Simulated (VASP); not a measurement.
# NaLiCl2 (R-3m) in VASP: further runs

The runs below take NaLiCl2 through single point, with PBEsol.

Everything below comes from runs of VASP 6.6.1. Logs are shortened: lines on timing, memory, paths and dates and some standing lists are left out, and cuts for length are marked.

## Step 1: The cell of the first run

The structure is trigonal, space group R-3m (No. 166). Conventional cell: a = 3.903 Å, b = 3.903 Å, c = 19.215 Å, α = 90.00°, β = 90.00°, γ = 120.00°. Li (site symmetry -3m) has 6 Cl at 3.00 Å and 6 Li at 3.90 Å and 6 Na at 3.92 Å within 4.0 Å. Na (site symmetry -3m) has 6 Cl at 2.56 Å within 3.4 Å. Within 3.4 Å of Cl (site symmetry 3m) lie 3 Na at 2.56 Å and 3 Li at 3.00 Å and 3 Cl at 3.33 Å.

## Step 2: Single point, PBEsol (K replaced by Li, lengths x 0.921, strained)

Contents of INCAR:

```
SYSTEM = NaLiCl2
PREC     = Accurate       ! precision mode
ENCUT    = 750            ! plane-wave cutoff, eV
EDIFF    = 1E-6           ! SCF threshold, eV
ISMEAR   = 0              ! smearing method
SIGMA    = 0.02           ! smearing width, eV
LREAL    = .False.        ! projectors in reciprocal space
LASPH    = .True.         ! aspherical terms in the spheres
NELM     = 120            ! most SCF steps
ALGO     = Normal         ! electronic algorithm
ISIF     = 2              ! what is computed and relaxed
LWAVE    = .False.        ! write WAVECAR
LCHARG   = .False.        ! write CHGCAR
GGA      = PS             ! functional
NBANDS   = 20             ! bands
GGA_COMPAT= .False.
```

Contents of KPOINTS:

```
regular mesh
0
Gamma
  9 9 9
  0 0 0
```

Contents of POSCAR:

```
NaLiCl2
1.0
    1.9517333368      1.1268337674      6.4051263483
   -1.9517333368      1.1268337674      6.4051263483
    0.0000000000     -2.2536675347      6.4051263483
Li Na Cl
1 1 2
Direct
    0.5000000000      0.5000000000      0.5000000000
    0.0000000000      0.0000000000      0.0000000000
    0.7302908535      0.7302908535      0.7302908535
    0.2697091465      0.2697091465      0.2697091465
```

Potentials or basis: VASP PAW PBE potentials, release 64 (Li_sv, Na_pv, Cl).

Command:

```console
$ cat potpaw_PBE.64/Li_sv/POTCAR potpaw_PBE.64/Na_pv/POTCAR potpaw_PBE.64/Cl/POTCAR > POTCAR
$ mpirun -np 1 vasp_std > vasp.out
```

OUTCAR:

```text
SYSTEM = NaLiCl2
   PREC = Accurate
   ENCUT = 750
   EDIFF = 1E-6
   ISMEAR = 0
   LREAL = .False.
   LASPH = .True.
   NELM = 120
   ISIF = 2
   GGA = PS

 ion  position               nearest neighbor table
   1  0.500  0.500  0.500-
   2  0.000  0.000  0.000-   3 2.56   4 2.56   3 2.56   3 2.56   4 2.56   4 2.56
   3  0.730  0.730  0.730-   2 2.56   2 2.56   2 2.56
   4  0.270  0.270  0.270-   2 2.56   2 2.56   2 2.56

  LATTYP: Found a trigonal (rhomboedric) cell.
 ALAT       =     6.7900413029
 COS(alpha) =     0.8347558384

  Lattice vectors:

 A1 = (   1.9517333368,   1.1268337674,   6.4051263483)
 A2 = (  -1.9517333368,   1.1268337674,   6.4051263483)
 A3 = (   0.0000000000,  -2.2536675347,   6.4051263483)

Analysis of symmetry for initial positions (statically):
=====================================================================
 Subroutine PRICEL returns:
 Original cell was already a primitive cell.

 Routine SETGRP: Setting up the symmetry group for a
 trigonal (rhombohedral) supercell.

 Subroutine GETGRP returns: Found 12 space group operations
 (whereof 12 operations were pure point group operations)
 out of a pool of 12 trial point group operations.

The static configuration has the point symmetry D_3d.

Analysis of symmetry for dynamics (positions and initial velocities):
=====================================================================
 Subroutine PRICEL returns:
 Original cell was already a primitive cell.

 Routine SETGRP: Setting up the symmetry group for a
 trigonal (rhombohedral) supercell.

 Subroutine GETGRP returns: Found 12 space group operations
 (whereof 12 operations were pure point group operations)
 out of a pool of 12 trial point group operations.

The dynamic configuration has the point symmetry D_3d.

 Subroutine INISYM returns: Found 12 space group operations
 (whereof 12 operations are pure point group operations),
 and found     1 'primitive' translations

----------------------------------------------------------------------------------------

                                     Primitive cell

  volume of cell :      84.5200

  direct lattice vectors                    reciprocal lattice vectors
     1.951733337  1.126833767  6.405126348     0.256182538  0.147907057  0.052041648
[... 83 lines left out ...]
   ICHARG =      2    charge: 1-file 2-atom 10-const
   ISPIN  =      1    spin polarized calculation?
   LNONCOLLINEAR =      F non collinear calculations
   LSORBIT =      F    spin-orbit coupling
   LASPH  =      T    aspherical Exc in radial PAW
   ENCUT  =  750.0 eV  55.12 Ry    7.42 a.u.  15.16 15.16 15.16*2*pi/ulx,y,z
   NELM   =    120;   NELMIN=  2; NELMDL= -5     # of ELM steps
   EDIFF  = 0.1E-05   stopping-criterion for ELM
   LREAL  =      F    real-space projection
   EDIFFG = 0.1E-04   stopping-criterion for IOM
   NSW    =      0    number of steps for IOM
   IBRION =     -1    ionic relax: 0-MD 1-quasi-New 2-CG
   NFREE  =      0    steps in history (QN), initial steepest desc. (CG)
   ISIF   =      2    stress and relaxation
   ISYM   =      2    0-nonsym 1-usesym 2-fastsym
   POTIM  = 0.5000    time-step for ionic-motion
   TEBEG  =    0.0;   TEEND  =   0.0 temperature during run
   PSTRESS=    0.0 pullay stress
   NELECT =      24.0000    total number of electrons
   NUPDOWN=      -1.0000    fix difference up-down
   EMIN   =  10.00;   EMAX   =-10.00  energy-range for DOS
   EFERMI =   0.00;   METHOD = LEGACY
   ISMEAR =     0;   SIGMA  =   0.02  broadening in eV -4-tet -1-fermi 0-gaus
   EFERMI_NEDOS =   21; number of points for ismear=-14 and -15
   IALGO  =     38    algorithm
   IMIX   =      4    mixing-type and parameters
     AMIX     =   0.40;   BMIX     =  1.00
     AMIX_MAG =   1.60;   BMIX_MAG =  1.00
  volume/ion in A,a.u.               =      21.13       142.59
  Fermi-wavevector in a.u.,A,eV,Ry     =   1.076033  2.033407 15.753457  1.157846
  Thomas-Fermi vector in A             =   2.211906
   LORBIT       =      0    0 simple, 1 ext, 2 COOP (PROOUT), +10 PAW based schemes
   GGA     = PS    functional components
   LHFCALC =     F    Hartree Fock is set to
   AEXX    =    0.0000 exact exchange contribution
   IVDW    =     0    specifies the selected vdW correction
   LEPSILON=     F    determine dielectric tensor
   LRPA    =     F    only Hartree local field effects (RPA)
 non-spin polarized calculation
 Gauss-broadening in eV      SIGMA  =   0.02
  energy-cutoff  :      750.00
  volume of cell :       84.52
 maximum number of plane-waves:      3966
 NGX is ok and might be reduce to    64
   NGX = 31   NGY = 31   NGZ = 31

 number of electron      24.0000001 magnetization

 Free energy of the ion-electron system (eV)
  ---------------------------------------------------
  ext. energy  EPLUGINS =         0.00000000
  ---------------------------------------------------
  free energy    TOTEN  =       -13.52606774 eV

  energy without entropy =      -13.52606774  energy(sigma->0) =      -13.52606774

 E-fermi :  -0.1259     XC(G=0):  -8.2161

 val. band max:       -0.3120473639   @ k =  -0.1111   0.1111   0.0000
 cond. band min:       4.0312814536   @ k =   0.0000   0.0000   0.0000
 fundamental gap:      4.3433288175
 Fermi energy:        -0.1259372213

 k-point     1 :       0.0000    0.0000    0.0000
  band No.  band energies     occupation
      1     -44.8702      2.00000
      2     -20.5346      2.00000
      3     -20.4958      2.00000
      4     -20.4958      2.00000
      5     -13.4467      2.00000
      6     -12.7309      2.00000
[... 541 lines left out ...]
     19      11.6980      0.00000
     20      12.7961      0.00000

 [... further k-points ...]
[... 5 lines left out ...]
  --------------------------------------------------------------------------------------
  -------------------------------------------------------------------------------------
  Total        1.4948956      1.4948956     -0.2453926      0.0000000     -0.0000000      0.0000000
  in kB       28.3375407     28.3375407     -4.6517114      0.0000000     -0.0000000      0.0000000
  external PRESSURE =      17.3411233 kB  Pullay stress =       0.0000000 kB

 VOLUME and BASIS-vectors are now :
 -----------------------------------------------------------------------------
  energy-cutoff  :      750.00
  volume of cell :       84.52
      direct lattice vectors                 reciprocal lattice vectors
     1.951733337  1.126833767  6.405126348     0.256182538  0.147907057  0.052041648
    -1.951733337  1.126833767  6.405126348    -0.256182538  0.147907057  0.052041648
     0.000000000 -2.253667535  6.405126348     0.000000000 -0.295814115  0.052041648

 POSITION                                       TOTAL-FORCE (eV/Angst)
 -----------------------------------------------------------------------------------
      0.00000      0.00000      9.60769         0.000000      0.000000      0.000000
      0.00000      0.00000      0.00000         0.000000      0.000000     -0.000000
      0.00000      0.00000     14.03282         0.000000      0.000000      1.996074
      0.00000      0.00000      5.18256         0.000000     -0.000000     -1.996074
 -----------------------------------------------------------------------------------
    total drift:                                0.000000      0.000000     -0.000000

  FREE ENERGIE OF THE ION-ELECTRON SYSTEM (eV)
  ---------------------------------------------------
  free  energy   TOTEN  =       -13.5260677443 eV

  energy  without entropy=      -13.5260677443  energy(sigma->0) =      -13.52606774
```

Wall time 14 min (1 thread of Intel Xeon 8259CL, shared host); peak memory 0.72 GiB.

Results:

```yaml
Free_energy: -13.5261 eV
Pressure: 1.7 GPa
Largest_force: 1.996 eV/Å
Band_gap_on_the_k_mesh: 4.34 eV (least direct gap 4.41 eV)
```

Forces on the atoms (eV/Å):
```
Li   0.000  0.000  0.000
Na   0.000  0.000  0.000
Cl   0.000  0.000  1.996
Cl   0.000  0.000 -1.996
```

Stress tensor (GPa, compression positive):
```
 2.83  0.00  0.00
 0.00  2.83  0.00
 0.00  0.00 -0.47
```

Caveat: the cell differs from its parent crystal (K replaced by Li, lengths x 0.921, strained); the PAW data sets were made with another functional, which shifts forces and pressure a little.

## Step 3: Single point, PBEsol

Contents of INCAR:

```
  PREC = Accurate
  ENCUT = 750
  EDIFF = 1E-6
  ISMEAR = 0
  SIGMA = 0.02
  LREAL = F
  LASPH = T
  NELM = 120
  ALGO = Normal
  ISIF = 2
  LWAVE = F
  LCHARG = F
  GGA = PS
  NBANDS = 20
  GGA_COMPAT = F
```

Contents of KPOINTS:

```
regular mesh
0
Gamma
  9 9 9
```

POSCAR is that of step 2.

Potentials or basis: VASP PAW PBE potentials, release 64 (Li_sv, Na_pv, Cl).

Command:

```console
$ cat potpaw_PBE.64/Li_sv/POTCAR potpaw_PBE.64/Na_pv/POTCAR potpaw_PBE.64/Cl/POTCAR > POTCAR
$ mpirun -np 1 vasp_std > vasp.out
```

OUTCAR:

```text
PREC = Accurate
   ENCUT = 750
   EDIFF = 1E-6
   ISMEAR = 0
   LREAL = F
   LASPH = T
   NELM = 120
   ISIF = 2
   GGA = PS

 ion  position               nearest neighbor table
   1  0.500  0.500  0.500-
   2  0.000  0.000  0.000-   3 2.56   4 2.56   3 2.56   3 2.56   4 2.56   4 2.56
   3  0.730  0.730  0.730-   2 2.56   2 2.56   2 2.56
   4  0.270  0.270  0.270-   2 2.56   2 2.56   2 2.56

  LATTYP: Found a trigonal (rhomboedric) cell.
 ALAT       =     6.7900413029
 COS(alpha) =     0.8347558384

  Lattice vectors:

 A1 = (   1.9517333368,   1.1268337674,   6.4051263483)
 A2 = (  -1.9517333368,   1.1268337674,   6.4051263483)
 A3 = (   0.0000000000,  -2.2536675347,   6.4051263483)

Analysis of symmetry for initial positions (statically):
=====================================================================
 Subroutine PRICEL returns:
 Original cell was already a primitive cell.

[... 163 lines left out ...]

 number of electron      24.0000001 magnetization

 Free energy of the ion-electron system (eV)
  ---------------------------------------------------
  ext. energy  EPLUGINS =         0.00000000
  ---------------------------------------------------
  free energy    TOTEN  =       -13.52606774 eV

  energy without entropy =      -13.52606774  energy(sigma->0) =      -13.52606774

 E-fermi :  -0.1259     XC(G=0):  -8.2161

 val. band max:       -0.3120473639   @ k =  -0.1111   0.1111   0.0000
 cond. band min:       4.0312814536   @ k =   0.0000   0.0000   0.0000
 fundamental gap:      4.3433288175
 Fermi energy:        -0.1259372213

 k-point     1 :       0.0000    0.0000    0.0000
  band No.  band energies     occupation
      1     -44.8702      2.00000
      2     -20.5346      2.00000
      3     -20.4958      2.00000
      4     -20.4958      2.00000
      5     -13.4467      2.00000
      6     -12.7309      2.00000
[... 541 lines left out ...]
     19      11.6980      0.00000
     20      12.7961      0.00000

 [... further k-points ...]
[... 5 lines left out ...]
  --------------------------------------------------------------------------------------
  -------------------------------------------------------------------------------------
  Total        1.4948956      1.4948956     -0.2453926      0.0000000     -0.0000000      0.0000000
  in kB       28.3375407     28.3375407     -4.6517114      0.0000000     -0.0000000      0.0000000
  external PRESSURE =      17.3411233 kB  Pullay stress =       0.0000000 kB

 VOLUME and BASIS-vectors are now :
 -----------------------------------------------------------------------------
  energy-cutoff  :      750.00
  volume of cell :       84.52
      direct lattice vectors                 reciprocal lattice vectors
     1.951733337  1.126833767  6.405126348     0.256182538  0.147907057  0.052041648
    -1.951733337  1.126833767  6.405126348    -0.256182538  0.147907057  0.052041648
     0.000000000 -2.253667535  6.405126348     0.000000000 -0.295814115  0.052041648

 POSITION                                       TOTAL-FORCE (eV/Angst)
 -----------------------------------------------------------------------------------
      0.00000      0.00000      9.60769         0.000000      0.000000      0.000000
      0.00000      0.00000      0.00000         0.000000      0.000000     -0.000000
      0.00000      0.00000     14.03282         0.000000      0.000000      1.996074
      0.00000      0.00000      5.18256         0.000000     -0.000000     -1.996074
 -----------------------------------------------------------------------------------
    total drift:                                0.000000      0.000000     -0.000000

  FREE ENERGIE OF THE ION-ELECTRON SYSTEM (eV)
  ---------------------------------------------------
  free  energy   TOTEN  =       -13.5260677443 eV

  energy  without entropy=      -13.5260677443  energy(sigma->0) =      -13.52606774
```

stdout:

```text
POSCAR found type information on POSCAR LiNaCl
 POSCAR found :  3 types and       4 ions
 scaLAPACK will be used
 -----------------------------------------------------------------------------
|                                                                             |
|                                                                             |
|     You enforced a specific xc type in the INCAR file but a different       |
|     I HOPE YOU KNOW WHAT YOU ARE DOING!                                     |
|                                                                             |
 -----------------------------------------------------------------------------

 LDA part: xc-table for (Slater+PW92), standard interpolation
 POSCAR, INCAR and KPOINTS ok, starting setup
 FFT: planning ... GRIDC
 FFT: planning ... GRID_SOFT
 FFT: planning ... GRID
 WAVECAR not read
 entering main loop
```

Wall time 13 min (1 thread of Intel Xeon 8259CL, shared host); peak memory 0.72 GiB.

Results:

```
Free energy            : -13.5261 eV
Pressure               : 1.7 GPa
Largest force          : 1.996 eV/Å
Band gap on the k mesh : 4.34 eV (least direct gap 4.41 eV)
```

Forces in eV/Å, atoms in the order of the input:
```
Li   0.000  0.000  0.000
Na   0.000  0.000  0.000
Cl   0.000  0.000  1.996
Cl   0.000  0.000 -1.996
```

Caveat: the PAW data sets were made with another functional, which shifts forces and pressure a little.
